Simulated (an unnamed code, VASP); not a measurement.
# CeO2: VASP beside the unnamed code, part 2 of 2

Wanted: the spread between two codes on one cell, functional and k mesh. The cell is taken from a series of runs on this material, whose earlier steps may have relaxed, scaled, displaced or heated it; both programs get it as it stands.

VASP 6.6.1 and the unnamed code.

So far: Set-up; the unnamed code: single point, HSE06.

## 3. VASP: single point, HSE06

Level of this step: HSE06, no spin polarisation; plane waves and PAW (Ce, O) (VASP).

The same cell, functional and mesh now go to VASP, with its own data sets.

Lines of VASP's logs that name or quote its potential files are left out.

The run reads the wave functions of an earlier VASP run, which isn't shown here.

INCAR

```
SYSTEM = CeO2
PREC = Accurate
ENCUT = 520
EDIFF = 1E-06
NELM = 100
ISMEAR = 0
SIGMA = 0.01
LREAL = .FALSE.
ALGO = Normal
LHFCALC = .TRUE.
AEXX = 0.25
GGA = PE
HFSCREEN = 0.208
LASPH = .TRUE.
NBANDS = 18
PRECFOCK = Fast
LORBIT = 11
LWAVE = .FALSE.
LCHARG = .FALSE.
KPAR = 8
ISIF = 2
```

POSCAR

```
CeO2
1.0
    0.0000000000      2.7036500000      2.7036500000
    2.7306865000      0.0000000000      2.7036500000
    2.7306865000      2.7036500000      0.0000000000
Ce O
1 2
Direct
    0.0000000000      0.0000000000      0.0000000000
    0.2500000000      0.2500000000      0.2500000000
    0.7500000000      0.7500000000      0.7500000000
```

KPOINTS

```
Automatic mesh
0
Gamma
4 4 4
0 0 0
```

Potentials, in the order of the species: Ce and O (PBE family, release 64).

The run is started by

```
mpirun -np 8 vasp_std
```

Numbers of over 12 decimals in the logs are rounded to 6 here.

The log of the run:

```text
[banner, memory and clock lines left out]
running    8 mpi-ranks, on    1 nodes
 distrk:  each k-point on    1 cores,    8 groups
 distr:  one band on    1 cores,    1 groups

 POSCAR found type information on POSCAR CeO
 POSCAR found :  2 types and       3 ions
|                                                                             |
|           W    W    AA    RRRRR   N    N  II  N    N   GGGG   !!!           |
|           W    W   A  A   R    R  NN   N  II  NN   N  G    G  !!!           |
|           W    W  A    A  R    R  N N  N  II  N N  N  G       !!!           |
|           W WW W  AAAAAA  RRRRR   N  N N  II  N  N N  G  GGG   !            |
|           WW  WW  A    A  R   R   N   NN  II  N   NN  G    G                |
|           W    W  A    A  R    R  N    N  II  N    N   GGGG   !!!           |
|                                                                             |
|     For optimal performance we recommend to set                             |
|       NCORE = 2 up to number-of-cores-per-socket                            |
|     NCORE specifies how many cores store one orbital (NPAR=cpu/NCORE).      |
|     This setting can greatly improve the performance of VASP for DFT.       |
|     The default, NCORE=1 might be grossly inefficient on modern             |
|     multi-core architectures or massively parallel machines. Do your        |
|     Unfortunately you need to use the default for GW and RPA                |
|     calculations (for HF NCORE is supported but not extensively tested      |
|     yet).                                                                   |
|                                                                             |

 LDA part: xc-table for (Slater+PW92), standard interpolation
 found WAVECAR, reading the header
 POSCAR, INCAR and KPOINTS ok, starting setup
 FFT: planning ... GRIDC
 FFT: planning ... GRID_SOFT
 FFT: planning ... GRID
 reading WAVECAR
 the WAVECAR file was read successfully
 initial charge from wavefunction
 entering main loop
       N       E                     dE             d eps       ncg     rms          rms(c)
DAV:   1    -0.326167557592E+02   -0.32617E+02   -0.42074E+00   572   0.307E+01    0.832E+00
DAV:   2    -0.321250514672E+02    0.49170E+00   -0.17175E+00   556   0.148E+01    0.162E+00
DAV:   3    -0.321948348512E+02   -0.69783E-01   -0.25255E-01   696   0.488E+00    0.116E+00
DAV:   4    -0.321736495434E+02    0.21185E-01   -0.18283E-01   680   0.455E+00    0.749E-01
DAV:   5    -0.321768345222E+02   -0.31850E-02   -0.10151E-02   584   0.116E+00    0.174E-01
DAV:   6    -0.321770875172E+02   -0.25299E-03   -0.95703E-03   780   0.940E-01    0.198E-01
DAV:   7    -0.321769068170E+02    0.18070E-03   -0.14973E-03   676   0.530E-01    0.966E-02
DAV:   8    -0.321769849547E+02   -0.78138E-04   -0.20831E-04   714   0.138E-01    0.781E-02
DAV:   9    -0.321769684519E+02    0.16503E-04   -0.13545E-04   712   0.126E-01    0.307E-02
DAV:  10    -0.321769724108E+02   -0.39590E-05   -0.77007E-06   606   0.319E-02    0.242E-02
DAV:  11    -0.321769732869E+02   -0.87610E-06   -0.81564E-06   734   0.291E-02
   1 F= -.32176973E+02 E0= -.32176973E+02  d E =-.177985E-11
```

OUTCAR, selected parts (step 3):

```text
ion  position               nearest neighbor table
   1  0.000  0.000  0.000-   3 2.35   3 2.35   3 2.35   2 2.35   3 2.35   2 2.35   2 2.35   2 2.35

  LATTYP: Found a body centered tetragonal cell.
 ALAT       =     3.8235384979
 C/A-ratio  =     1.4283556980

 Subroutine GETGRP returns: Found 16 space group operations
 (whereof 16 operations were pure point group operations)

The static configuration has the point symmetry D_4h.

 Found     13 irreducible k-points:

   k-points           NKPTS =     13   k-points in BZ     NKDIM =     64   number of bands    NBANDS=     18

   dimension x,y,z NGX =    28 NGY =   30 NGZ =   30
   dimension x,y,z NGXF=    56 NGYF=   60 NGZF=   60

   ENCUT  =  520.0 eV  38.22 Ry    6.18 a.u.   7.11  7.14  7.14*2*pi/ulx,y,z

   NELECT =      24.0000    total number of electrons

 k-points in reciprocal lattice and weights: Automatic mesh
   0.00000000  0.00000000  0.00000000       0.016
   0.25000000  0.00000000  0.00000000       0.125
   0.50000000  0.00000000  0.00000000       0.062
   0.25000000  0.25000000  0.00000000       0.062
   0.50000000  0.25000000  0.00000000       0.250
  -0.25000000  0.25000000  0.00000000       0.125
   0.50000000  0.50000000  0.00000000       0.031
   0.00000000  0.25000000  0.25000000       0.031
   0.50000000  0.25000000  0.25000000       0.062
  -0.25000000  0.25000000  0.25000000       0.125
  -0.25000000  0.50000000  0.25000000       0.062
   0.50000000 -0.25000000  0.25000000       0.031
   0.00000000  0.50000000  0.50000000       0.016

  exchange ACFDT corr.  =         0.00000000  see jH, gK, PRB 81, 115126

 average (electrostatic) potential at core
       1 -74.2093       2 -61.5435       3 -61.5435

 E-fermi :   4.4986

 k-point     1 :       0.0000    0.0000    0.0000
  band No.  band energies     occupation
    ...
      8       0.1525      2.00000
      9       0.1680      2.00000
     10       3.7843      2.00000
     11       3.8617      2.00000
     12       3.8617      2.00000
     13       8.4293      0.00000
     14       8.4589      0.00000
     15       8.4606      0.00000
     16       8.4606      0.00000
     17       9.0167      0.00000
    ...

 k-point     2 :       0.2500    0.0000    0.0000
  band No.  band energies     occupation
    ...
      8       0.6903      2.00000
      9       1.5906      2.00000
     10       3.3704      2.00000
     11       3.6114      2.00000
     12       3.6294      2.00000
     13       8.3565      0.00000
     14       8.3597      0.00000
     15       8.4429      0.00000
     16       8.4655      0.00000
     17       8.6322      0.00000
    ...

 k-point     3 :       0.5000    0.0000    0.0000
  band No.  band energies     occupation
    ...
      8       1.1669      2.00000
      9       2.9876      2.00000
     10       3.0831      2.00000
     11       3.5514      2.00000
     12       3.5842      2.00000
     13       7.9556      0.00000
     14       8.2516      0.00000
     15       8.2563      0.00000
     16       8.4709      0.00000
     17       8.8862      0.00000
    ...

  Total       -1.3258698     -0.6187339     -0.6187339      0.0000000      0.0000000      0.0000000
  in kB      -53.2118889    -24.8319996    -24.8319996      0.0000000      0.0000000      0.0000000
  external PRESSURE =     -34.2919627 kB  Pullay stress =       0.0000000 kB

  energy-cutoff  :      520.00
  volume of cell :       39.92
      direct lattice vectors                 reciprocal lattice vectors
     0.000000000  2.703650000  2.703650000    -0.183104139  0.184935180  0.184935180
     2.730686500  0.000000000  2.703650000     0.183104139 -0.184935180  0.184935180
     2.730686500  2.703650000  0.000000000     0.183104139  0.184935180 -0.184935180

 POSITION                                       TOTAL-FORCE (eV/Angst)
 -----------------------------------------------------------------------------------
      0.00000      0.00000      0.00000         0.000000     -0.000000     -0.000000
      1.36534      1.35183      1.35183         0.000000      0.000000      0.000000
      4.09603      4.05548      4.05548        -0.000000     -0.000000     -0.000000
 -----------------------------------------------------------------------------------
    total drift:                               -0.000003      0.000006      0.000009

  FREE ENERGIE OF THE ION-ELECTRON SYSTEM (eV)
  ---------------------------------------------------
  free  energy   TOTEN  =       -32.1769732869 eV

  energy  without entropy=      -32.1769732869  energy(sigma->0) =      -32.17697329

 total charge
# of ion       s       p       d       f       tot
--------------------------------------------------
    1        2.026   5.840   0.894   0.751   9.511
    2        1.576   3.488   0.000   0.000   5.064
    3        1.576   3.488   0.000   0.000   5.064
--------------------------------------------------
tot          5.178  12.815   0.894   0.751  19.639

[... 3 further parts left out ...]
```

This run has no spin polarisation, so a moment on Ce, if there is one, isn't seen. The k-mesh is coarse for exact exchange; levels may shift by about 0.1 eV on a finer one.

## 4. Comparison

Known differences besides the potentials themselves: exact exchange at q = 0 is treated differently, which shows on coarse meshes; VASP keeps PBE cores, the unnamed code makes them for the functional; fixed occupations in the unnamed code, narrow Gaussian smearing in VASP; the cutoff is 420 eV in the unnamed code and 520 eV in VASP; VASP takes a coarser grid for exact exchange (PRECFOCK = Fast). Total energies have different zeros and are not compared.

The two programs side by side:

| quantity | unnamed code | VASP | difference |
| --- | --- | --- | --- |
| gap on the k mesh (eV) | 3.536 | 3.502 | +0.035 |

A gap on the mesh is an upper bound, since the band edges may lie between its points.

## 5. What came out

```json
{
 "difference in gap on the k mesh (single point, HSE06)": "0.035 eV"
}
```

In words: The difference in gap on the k mesh is 0.035 eV (single point, HSE06), within the 0.08 eV picked in this series as the mark of a large difference. Such differences can come from data sets, numerical settings and the points named under the comparisons, not from the functional's error against experiment.

[Lines on the potential files, build, host, timing and source positions are cut from VASP's logs without a mark.]

[Logs are printed without paths, hosts, clocks, repeated set-up lines and the standing remarks that a program may print on its own settings, such as how far it seeks lower states.]

[Hosts, paths, dates, database ids (printed as entryN), source tags and the programs' standing remarks are cut or masked in the printed files.]

[VASP runs that did not converge can be left out without a line of their own.]
